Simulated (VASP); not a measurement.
# Gap, carriers and strain in TlCl (Pm-3m), part 4 of 7

Aim: the gap of TlCl, the masses at its band edges and their response to strain. The start is a cell from a database of measured crystal structures.

VASP 6.6.1, plane waves and PAW; the level of theory is named at each step.

So far, least gap on mesh and path (eV): step 3 (bands on a dense mesh, LDA) 1.84; step 5 (bands with spin-orbit coupling, LDA, spin-orbit coupling) 1.49.

The database entry behind the starting cell differs from later determinations by our own check (0.1 to 0.3 % short, probably kX units), so it need not match the best structure at ambient conditions.

**8. Bands on the mesh of the strain series**

Level of this step: LDA; plane waves and PAW (Tl_d, Cl) (VASP).

The unstrained gap is taken on the mesh of the strained cells, so that mesh errors cancel.

Contents of INCAR:

```
SYSTEM = TlCl
PREC = Accurate
ENCUT = 400
EDIFF = 1E-06
NELM = 100
ISMEAR = 0
SIGMA = 0.02
LREAL = .FALSE.
ALGO = Normal
GGA = CA
NBANDS = 22
LORBIT = 11
LWAVE = .FALSE.
LCHARG = .FALSE.
KPAR = 4
ISIF = 2
```

Contents of POSCAR:

```
TlCl
1.0
    3.8340000000      0.0000000000      0.0000000000
    0.0000000000      3.8340000000      0.0000000000
    0.0000000000      0.0000000000      3.8340000000
Tl Cl
1 1
Direct
    0.0000000000      0.0000000000      0.0000000000
    0.5000000000      0.5000000000      0.5000000000
```

Contents of KPOINTS:

```
Automatic mesh
0
Gamma
8 8 8
0 0 0
```

Contents of KPOINTS_OPT:

```
Line mode
16
Line-mode
Reciprocal
  0.00000000   0.00000000   0.00000000 GAMMA
  0.00000000   0.50000000   0.00000000 X

  0.00000000   0.50000000   0.00000000 X
  0.50000000   0.50000000   0.00000000 M

  0.50000000   0.50000000   0.00000000 M
  0.00000000   0.00000000   0.00000000 GAMMA

  0.00000000   0.00000000   0.00000000 GAMMA
  0.50000000   0.50000000   0.50000000 R

  0.50000000   0.50000000   0.50000000 R
  0.00000000   0.50000000   0.00000000 X

  0.50000000   0.50000000   0.00000000 M
  0.50000000   0.50000000   0.50000000 R
```

Potentials, in the order of the species: Tl_d and Cl (LDA family, release 64).

Run with:

```console
> mpirun -np 4 vasp_std
```

Output:

```text
[... set-up lines as in an earlier step ...]
 entering main loop
       N       E                     dE             d eps       ncg     rms          rms(c)
DAV:   1     0.876315796098E+02    0.87632E+02   -0.82395E+03  1596   0.646E+02
DAV:   2    -0.396329921660E+01   -0.91595E+02   -0.87549E+02  1844   0.180E+02
DAV:   3    -0.728759025405E+01   -0.33243E+01   -0.33098E+01  1906   0.296E+01
DAV:   4    -0.731140168551E+01   -0.23811E-01   -0.23809E-01  1726   0.296E+00
DAV:   5    -0.731171706032E+01   -0.31537E-03   -0.31537E-03  1904   0.333E-01    0.314E+00
DAV:   6    -0.697772695759E+01    0.33399E+00   -0.45566E-01  1702   0.319E+00    0.202E+00
DAV:   7    -0.695028907545E+01    0.27438E-01   -0.78639E-02  1850   0.112E+00    0.124E+00
DAV:   8    -0.694426353841E+01    0.60255E-02   -0.18995E-02  1612   0.663E-01    0.362E-01
DAV:   9    -0.694366533348E+01    0.59820E-03   -0.10341E-03  1870   0.135E-01    0.211E-01
DAV:  10    -0.694357394077E+01    0.91393E-04   -0.40246E-04  1714   0.743E-02    0.218E-02
DAV:  11    -0.694357080872E+01    0.31321E-05   -0.30599E-05  1888   0.222E-02    0.252E-02
DAV:  12    -0.694357062401E+01    0.18471E-06   -0.23359E-06  1624   0.667E-03
   1 F= -.69435706E+01 E0= -.69435706E+01  d E =-.683541E-21
 Start KPOINTS_OPT (optional k-point list driver)
k-point batch [1-35\96]
       N       E                     dE             ncg
DAV:   1     0.165379964983E+03   -0.13373E+05     1604
DAV:   2    -0.314202289796E+04   -0.33074E+04     1868
DAV:   3    -0.326264210361E+04   -0.12062E+03     1848
DAV:   4    -0.326350796967E+04   -0.86587E+00     1806
DAV:   5    -0.326351933987E+04   -0.11370E-01     1986
DAV:   6    -0.326351953776E+04   -0.19789E-03     1788
DAV:   7    -0.326351954217E+04   -0.44081E-05     1982
DAV:   8    -0.326351954229E+04   -0.11500E-06     1308
[...]
k-point batch [71-96\96]
       N       E                     dE             ncg
DAV:   1     0.623199087433E+04   -0.15789E+05     1224
DAV:   2     0.394615670100E+04   -0.22858E+04     1404
DAV:   3     0.387382386498E+04   -0.72333E+02     1396
DAV:   4     0.387333738585E+04   -0.48648E+00     1334
DAV:   5     0.387333104714E+04   -0.63387E-02     1364
DAV:   6     0.387333092934E+04   -0.11780E-03     1292
DAV:   7     0.387333092682E+04   -0.25186E-05     1270
DAV:   8     0.387333092669E+04   -0.13321E-06      956
```

The job ended after 8 s (4 MPI ranks of Intel Xeon 6975P-C (Granite Rapids), shared host; peak memory 0.64 GiB).

OUTCAR, selected parts (step 8):

```text
   k-points           NKPTS =     35   k-points in BZ     NKDIM =     35   number of bands    NBANDS=     22

   NELECT =      20.0000    total number of electrons

 E-fermi :   2.6002

 k-point     1 :       0.0000    0.0000    0.0000
  band No.  band energies     occupation
    ...
      6      -7.2062      2.00000
      7      -2.2083      2.00000
      8       0.9374      2.00000
      9       0.9374      2.00000
     10       0.9374      2.00000
     11      10.0841      0.00000
     12      10.0841      0.00000
     13      10.1155      0.00000
     14      10.1155      0.00000
     15      10.1155      0.00000
    ...

  Total       -1.1298804     -1.1298804     -1.1298804     -0.0000000      0.0000000      0.0000000
  in kB      -32.1208285    -32.1208285    -32.1208285     -0.0000000      0.0000000      0.0000000
  external PRESSURE =     -32.1208285 kB  Pullay stress =       0.0000000 kB

  FREE ENERGIE OF THE ION-ELECTRON SYSTEM (eV)
  ---------------------------------------------------
  free  energy   TOTEN  =        -6.9435706240 eV

  energy  without entropy=       -6.9435706240  energy(sigma->0) =       -6.94357062

[... 9 parts as in an earlier step ...]

[... 8 further parts left out ...]
```

Numbers from this step:

```yaml
scf_cycles: 12
bands: 22
irreducible_k_points: 35
free_energy_toten: -6.944 eV
fermi_energy: 2.600 eV
pressure: -3.212 GPa
least_gap_on_mesh_and_path: 1.842 eV
least_direct_gap_on_mesh_and_path: 1.842 eV
```

Electronic bands along the path, in eV, zero at the valence-band top; v1 is the highest filled band, c1 the lowest empty one:

```tsv
point	v4	v3	v2	v1	c1	c2	c3	c4
Γ	-4.68	-1.54	-1.54	-1.54	7.61	7.61	7.64	7.64
0.47 of the way	-5.10	-1.34	-1.34	-1.12	4.49	7.07	7.07	7.93
X	-5.57	-1.08	-1.08	0.00	1.84	6.38	6.38	8.57
0.53 of the way	-4.91	-2.36	-1.18	-1.06	3.44	5.20	7.18	9.08
M	-3.48	-3.06	-3.06	-1.04	4.72	4.72	8.19	8.29
0.53 of the way	-5.02	-2.26	-1.22	-0.48	4.06	5.52	7.09	9.06
Γ	-4.68	-1.54	-1.54	-1.54	7.61	7.61	7.64	7.64
0.53 of the way	-4.62	-2.03	-2.03	-0.76	4.41	4.41	5.21	10.59
R	-2.25	-2.04	-2.04	-2.04	2.31	2.31	2.31	12.58
0.47 of the way	-4.26	-2.28	-1.66	-1.41	3.55	3.64	5.85	10.32
X	-5.57	-1.08	-1.08	0.00	1.84	6.38	6.38	8.57
jump to M	-3.48	-3.06	-3.06	-1.04	4.72	4.72	8.19	8.29
0.47 of the way	-3.06	-2.67	-2.67	-1.53	3.60	3.60	4.89	9.76
R	-2.25	-2.04	-2.04	-2.04	2.31	2.31	2.31	12.58
```

Of the projections kept (Tl, Cl), the largest for each band there; the rest of the weight can lie on other orbitals:

```tsv
point	v4	v3	v2	v1	c1	c2	c3	c4
Γ	Tl 0.87	Cl 0.96	Cl 0.96	Cl 0.96	Tl 1.00	Tl 1.00	Tl 0.80	Tl 0.79
X	Tl 0.75	Cl 0.98	Cl 0.98	Cl 0.65	Tl 0.79	Tl 1.00	Tl 1.00	-
M	Tl 1.00	Cl 0.89	Cl 0.89	Cl 1.00	Tl 0.54	Tl 0.54	Tl 0.59	Tl 1.00
Γ	Tl 0.87	Cl 0.96	Cl 0.96	Cl 0.96	Tl 1.00	Tl 1.00	Tl 0.79	Tl 0.79
R	Tl 1.00	Cl 0.94	Cl 0.94	Cl 0.94	Tl 1.00	Tl 1.00	Tl 1.00	Cl 0.69
X	Tl 0.75	Cl 0.98	Cl 0.98	Cl 0.65	Tl 0.79	Tl 1.00	Tl 1.00	-
```

The electronic bands as a text plot (rows in eV, shown from -5.6 to 7.6 only):

```
    7.4 |+++        ++    ++++++++++
    6.8 |   +++   ++                                 +++   +
    6.3 | +    +++             ++   ++              +   ++
    5.7 |  +      ++         +++     ++                +    +
    5.2 |           ++    +++ +       +++++        +  +
    4.6 |   +         ++++              ++ +      +  +    +  +
    4.1 |            +    +  +                      +      ++
    3.5 |    +      +      ++             + +    +++++       ++
    3.0 |     +    +                       +++  +++   +       ++
    2.4 |         +                          +++++     ++      ++
    1.9 |      +++                                       +
    1.3 |
    0.8 |
    0.2 |       *                                        *
   -0.3 |     ** **         **        ***             ***
   -0.9 |   ****************  **    **   *           *  ***
   -1.4 |*****   ** *     * *********     **       ******  ***
   -2.0 |          * *       ***     *****************        ***
   -2.5 |           *** ** **                **** **        *****
   -3.1 |             *****                 *    *        ****
   -3.6 |              **                  *      *       *
   -4.2 |             *  *                *        *
   -4.7 |***        **    *** ************          **
   -5.3 |   ********         *                        ****
         Γ      X      M          Γ            R        X|M     R
```

On this path the gap is direct, 1.84 eV, with the valence top at X and the conduction bottom at X.

**9. Strained cell, atoms relaxed, strain hydrostatic -0.5 %**

Strain can move atoms inside the cell where symmetry leaves them free, so a relaxation comes before the gap is read.

Changes to INCAR since step 8:

```diff
@@ -10,3 +10,3 @@
 GGA = CA
-NBANDS = 22
+NBANDS = 16
 LORBIT = 11
@@ -15,2 +15,5 @@
 KPAR = 4
+IBRION = 2
+NSW = 30
 ISIF = 2
+EDIFFG = -0.003
```

Contents of POSCAR:

```
TlCl
1.0
    3.8148300000      0.0000000000      0.0000000000
    0.0000000000      3.8148300000      0.0000000000
    0.0000000000      0.0000000000      3.8148300000
Tl Cl
1 1
Direct
    0.0000000000      0.0000000000      0.0000000000
    0.5000000000      0.5000000000      0.5000000000
```

KPOINTS is that of step 8.

Run with:

```console
> mpirun -np 4 vasp_std
```

Output:

```text
[... set-up lines as in an earlier step ...]
 entering main loop
       N       E                     dE             d eps       ncg     rms          rms(c)
DAV:   1     0.832048679575E+02    0.83205E+02   -0.87551E+03  1192   0.888E+02
DAV:   2    -0.453007625110E+01   -0.87735E+02   -0.85161E+02  1464   0.213E+02
DAV:   3    -0.729740064980E+01   -0.27673E+01   -0.27645E+01  1360   0.349E+01
DAV:   4    -0.731555842638E+01   -0.18158E-01   -0.18157E-01  1472   0.332E+00
DAV:   5    -0.731582356257E+01   -0.26514E-03   -0.26513E-03  1424   0.364E-01    0.323E+00
DAV:   6    -0.699175221607E+01    0.32407E+00   -0.61687E-01  1280   0.436E+00    0.210E+00
DAV:   7    -0.696509514386E+01    0.26657E-01   -0.86138E-02  1320   0.149E+00    0.124E+00
DAV:   8    -0.695936153807E+01    0.57336E-02   -0.16881E-02  1328   0.861E-01    0.266E-01
DAV:   9    -0.695900435097E+01    0.35719E-03   -0.15159E-03  1360   0.210E-01    0.105E-01
DAV:  10    -0.695903726304E+01   -0.32912E-04   -0.16748E-04  1272   0.701E-02    0.424E-02
DAV:  11    -0.695903351121E+01    0.37518E-05   -0.23565E-05  1320   0.287E-02    0.142E-02
DAV:  12    -0.695903376877E+01   -0.25756E-06   -0.12678E-06  1216   0.731E-03
   1 F= -.69590338E+01 E0= -.69590338E+01  d E =-.695903E+01
 curvature:   0.00 expect dE= 0.000E+00 dE for cont linesearch  0.000E+00
 trial: gam= 0.00000 g(F)=  0.000E+00 g(S)=  0.000E+00 ort = 0.000E+00 (trialstep = 0.100E+01)
 search vector abs. value=  0.100E-09
 reached required accuracy - stopping structural energy minimisation
```

It took 3 s on 4 MPI ranks; peak memory 0.54 GiB; 8.8 s of CPU time.

From OUTCAR (step 9):

```text
   ENCUT  =  400.0 eV  29.40 Ry    5.42 a.u.   6.22  6.22  6.22*2*pi/ulx,y,z

   NELECT =      20.0000    total number of electrons

 E-fermi :   2.7557

 k-point     1 :       0.0000    0.0000    0.0000
  band No.  band energies     occupation
    ...
      6      -7.0564      2.00000
      7      -2.0731      2.00000
      8       1.0383      2.00000
      9       1.0383      2.00000
     10       1.0383      2.00000
     11      10.2206      0.00000
     12      10.2206      0.00000
     13      10.3441      0.00000
     14      10.3441      0.00000
     15      10.3441      0.00000
    ...

  Total       -0.9939821     -0.9939821     -0.9939821     -0.0000000      0.0000000     -0.0000000
  in kB      -28.6855756    -28.6855756    -28.6855756     -0.0000000      0.0000000     -0.0000000
  external PRESSURE =     -28.6855756 kB  Pullay stress =       0.0000000 kB

 POSITION                                       TOTAL-FORCE (eV/Angst)
 -----------------------------------------------------------------------------------
      0.00000      0.00000      0.00000         0.000000      0.000000      0.000000
      1.90742      1.90742      1.90742         0.000000      0.000000      0.000000
 -----------------------------------------------------------------------------------
    total drift:                               -0.000000      0.000000      0.000000

  FREE ENERGIE OF THE ION-ELECTRON SYSTEM (eV)
  ---------------------------------------------------
  free  energy   TOTEN  =        -6.9590337688 eV

  energy  without entropy=       -6.9590337688  energy(sigma->0) =       -6.95903377

[... 5 parts as in an earlier step ...]

[... 12 further parts left out ...]
```

CONTCAR:

```
TlCl
   1.00000000000000
     3.8148300000000002    0.0000000000000000    0.0000000000000000
     0.0000000000000000    3.8148300000000002    0.0000000000000000
     0.0000000000000000    0.0000000000000000    3.8148300000000002
  Tl              Cl
     1     1
Direct
     0.0000000000000000    0.0000000000000000    0.0000000000000000
     0.5000000000000000    0.5000000000000000    0.5000000000000000
```

The forces vanish from the start, and no atom moves.

Numbers from this step:

```
bands                          : 16
free energy (TOTEN)            : -6.959 eV
Fermi energy                   : 2.756 eV
pressure                       : -2.869 GPa
gap on the k-mesh              : 1.805 eV
least direct gap on the k-mesh : 1.805 eV
```

**10. Bands of the strained cell, strain hydrostatic -0.5 %**

The gap is read at the strained, relaxed geometry.

Changes to INCAR since step 9:

```diff
@@ -10,3 +10,3 @@
 GGA = CA
-NBANDS = 16
+NBANDS = 22
 LORBIT = 11
@@ -15,5 +15,2 @@
 KPAR = 4
-IBRION = 2
-NSW = 30
 ISIF = 2
-EDIFFG = -0.003
```

POSCAR is that of step 9.

KPOINTS is that of step 9.

KPOINTS_OPT is that of step 8.

Run with:

```console
> mpirun -np 4 vasp_std
```

Output:

```text
[... set-up lines as in an earlier step ...]
 entering main loop
       N       E                     dE             d eps       ncg     rms          rms(c)
DAV:   1     0.890692967221E+02    0.89069E+02   -0.83204E+03  1604   0.648E+02
DAV:   2    -0.401343090545E+01   -0.93083E+02   -0.90032E+02  1860   0.182E+02
DAV:   3    -0.729255357521E+01   -0.32791E+01   -0.32635E+01  1912   0.296E+01
DAV:   4    -0.731550772443E+01   -0.22954E-01   -0.22952E-01  1770   0.295E+00
DAV:   5    -0.731582271291E+01   -0.31499E-03   -0.31499E-03  1886   0.334E-01    0.323E+00
DAV:   6    -0.699166509478E+01    0.32416E+00   -0.44115E-01  1702   0.317E+00    0.207E+00
DAV:   7    -0.696540088713E+01    0.26264E-01   -0.75640E-02  1844   0.112E+00    0.125E+00
DAV:   8    -0.695969591313E+01    0.57050E-02   -0.18067E-02  1642   0.651E-01    0.354E-01
DAV:   9    -0.695911631469E+01    0.57960E-03   -0.99224E-04  1876   0.134E-01    0.202E-01
DAV:  10    -0.695903735126E+01    0.78963E-04   -0.35214E-04  1732   0.709E-02    0.240E-02
DAV:  11    -0.695903375820E+01    0.35931E-05   -0.32164E-05  1848   0.229E-02    0.252E-02
DAV:  12    -0.695903356385E+01    0.19435E-06   -0.27540E-06  1612   0.695E-03
   1 F= -.69590336E+01 E0= -.69590336E+01  d E =-.998761E-20
 Start KPOINTS_OPT (optional k-point list driver)
k-point batch [1-35\96]
       N       E                     dE             ncg
DAV:   1     0.144128271081E+03   -0.13183E+05     1612
DAV:   2    -0.306375224238E+04   -0.32079E+04     1846
DAV:   3    -0.317468199863E+04   -0.11093E+03     1916
DAV:   4    -0.317544057375E+04   -0.75858E+00     1770
DAV:   5    -0.317545032448E+04   -0.97507E-02     1940
DAV:   6    -0.317545049730E+04   -0.17282E-03     1834
DAV:   7    -0.317545050111E+04   -0.38087E-05     1896
DAV:   8    -0.317545050124E+04   -0.13022E-06     1264
[...]
k-point batch [71-96\96]
       N       E                     dE             ncg
DAV:   1     0.639587656684E+04   -0.15434E+05     1248
DAV:   2     0.411394800866E+04   -0.22819E+04     1438
DAV:   3     0.404324622372E+04   -0.70702E+02     1392
DAV:   4     0.404277748896E+04   -0.46873E+00     1298
DAV:   5     0.404277140620E+04   -0.60828E-02     1382
DAV:   6     0.404277129393E+04   -0.11227E-03     1292
DAV:   7     0.404277129154E+04   -0.23943E-05     1258
DAV:   8     0.404277129142E+04   -0.11476E-06      940
```

Elapsed: 8 s, on 4 MPI ranks; peak memory 0.65 GiB.

From OUTCAR (step 10):

```text
   NELECT =      20.0000    total number of electrons

 E-fermi :   2.7690

 k-point     1 :       0.0000    0.0000    0.0000
  band No.  band energies     occupation
    ...
      6      -7.0568      2.00000
      7      -2.0730      2.00000
      8       1.0391      2.00000
      9       1.0391      2.00000
     10       1.0391      2.00000
     11      10.2205      0.00000
     12      10.2205      0.00000
     13      10.3442      0.00000
     14      10.3442      0.00000
     15      10.3442      0.00000
    ...

  Total       -1.0007620     -1.0007620     -1.0007620     -0.0000000      0.0000000      0.0000000
  in kB      -28.8812379    -28.8812379    -28.8812379     -0.0000000      0.0000000      0.0000000
  external PRESSURE =     -28.8812379 kB  Pullay stress =       0.0000000 kB

  FREE ENERGIE OF THE ION-ELECTRON SYSTEM (eV)
  ---------------------------------------------------
  free  energy   TOTEN  =        -6.9590335638 eV

  energy  without entropy=       -6.9590335638  energy(sigma->0) =       -6.95903356

[... 10 parts as in an earlier step ...]

[... 8 further parts left out ...]
```

Numbers from this step:

```yaml
bands: 22
fermi_energy: 2.769 eV
pressure: -2.888 GPa
least_gap_on_mesh_and_path: 1.805 eV
least_direct_gap_on_mesh_and_path: 1.805 eV
```

Electronic bands along the path, in eV, zero at the valence-band top; v1 is the highest filled band, c1 the lowest empty one:

```tsv
point	v4	v3	v2	v1	c1	c2	c3	c4
Γ	-4.72	-1.61	-1.61	-1.61	7.57	7.57	7.70	7.70
0.47 of the way	-5.17	-1.41	-1.41	-1.16	4.50	7.10	7.10	7.89
X	-5.66	-1.14	-1.14	0.00	1.80	6.38	6.38	8.51
0.53 of the way	-5.00	-2.45	-1.21	-1.12	3.43	5.21	7.21	9.06
M	-3.51	-3.17	-3.17	-1.10	4.73	4.73	8.19	8.35
0.47 of the way	-5.06	-2.51	-1.23	-0.54	3.77	5.36	7.14	9.22
Γ	-4.72	-1.61	-1.61	-1.61	7.57	7.57	7.70	7.70
0.53 of the way	-4.69	-2.11	-2.11	-0.78	4.40	4.40	5.23	10.58
R	-2.23	-2.11	-2.11	-2.11	2.25	2.25	2.25	12.66
0.47 of the way	-4.33	-2.37	-1.73	-1.44	3.54	3.60	5.88	10.35
X	-5.66	-1.14	-1.14	0.00	1.80	6.38	6.38	8.51
jump to M	-3.51	-3.17	-3.17	-1.10	4.73	4.73	8.19	8.35
0.47 of the way	-3.08	-2.76	-2.76	-1.60	3.58	3.58	4.89	9.78
R	-2.23	-2.11	-2.11	-2.11	2.25	2.25	2.25	12.66
```

Of the projections kept (Tl, Cl), the largest for each band there; the rest of the weight can lie on other orbitals:

```tsv
point	v4	v3	v2	v1	c1	c2	c3	c4
Γ	Tl 0.86	Cl 0.96	Cl 0.96	Cl 0.96	Tl 1.00	Tl 1.00	Tl 0.79	Tl 0.79
X	Tl 0.75	Cl 0.98	Cl 0.98	Cl 0.64	Tl 0.79	Tl 1.00	Tl 1.00	-
M	Tl 1.00	Cl 0.89	Cl 0.89	Cl 1.00	Tl 0.54	Tl 0.54	Tl 0.59	Tl 1.00
Γ	Tl 0.86	Cl 0.96	Cl 0.96	Cl 0.96	Tl 1.00	Tl 1.00	Tl 0.79	Tl 0.79
R	Tl 1.00	Cl 0.94	Cl 0.94	Cl 0.94	Tl 1.00	Tl 1.00	Tl 1.00	Cl 0.68
X	Tl 0.75	Cl 0.98	Cl 0.98	Cl 0.64	Tl 0.79	Tl 1.00	Tl 1.00	-
```

The electronic bands as a text plot (rows in eV, shown from -5.7 to 7.7 only):

```
    7.4 |+++        ++    ++  ++++++
    6.9 |   +++   ++        ++                       +++   +
    6.3 | +    +++             ++   ++              +   ++
    5.7 |  +      ++         +++     ++                +
    5.2 |           ++    +++ +       +++++        +  +     +
    4.6 |   +         ++++              ++ +      +  +    +  +
    4.1 |            +    +  +                      +      ++
    3.5 |    +      +      ++             + +    + +++       ++
    3.0 |     +    +                       +++  + +   +       ++
    2.4 |         +                          +++++     +       ++
    1.9 |      +++                                      ++
    1.3 |
    0.7 |
    0.2 |       **                                       *
   -0.4 |     **  *         **        ***             ***
   -0.9 |   ** *************  **    **   *           *  ***
   -1.5 |******  ** *     * *********     **       ******  ***
   -2.0 |          * *        ***    ******************       ***
   -2.6 |           *** ** ***               ** ****        ****
   -3.2 |             *****                 *             ****
   -3.7 |              **                  *      **      *
   -4.3 |             *  *                *
   -4.8 |***        **    ****************          **
   -5.4 |   ********                                  ****
         Γ      X      M          Γ            R        X|M     R
```

On this path the gap is direct, 1.80 eV, with the valence top at X and the conduction bottom at X.

[end of part 4 of 7]

[Lines on the potential files, build, host, timing and source positions are cut from VASP's logs without a mark.]

[Logs are printed without paths, hosts, clocks, repeated set-up lines and the standing remarks that a program may print on its own settings, such as how far it seeks lower states.]

[Hosts, paths, dates, database ids (printed as entryN), source tags and the programs' standing remarks are cut or masked in the printed files.]

[In band tables of VASP the shares of atoms and orbitals are scaled to a sum of 1 inside the atoms' spheres.]

[Gaps and slopes under strain along one axis are those of the sampled path and mesh points; where strain splits equal valleys, another of them can be the edge.]
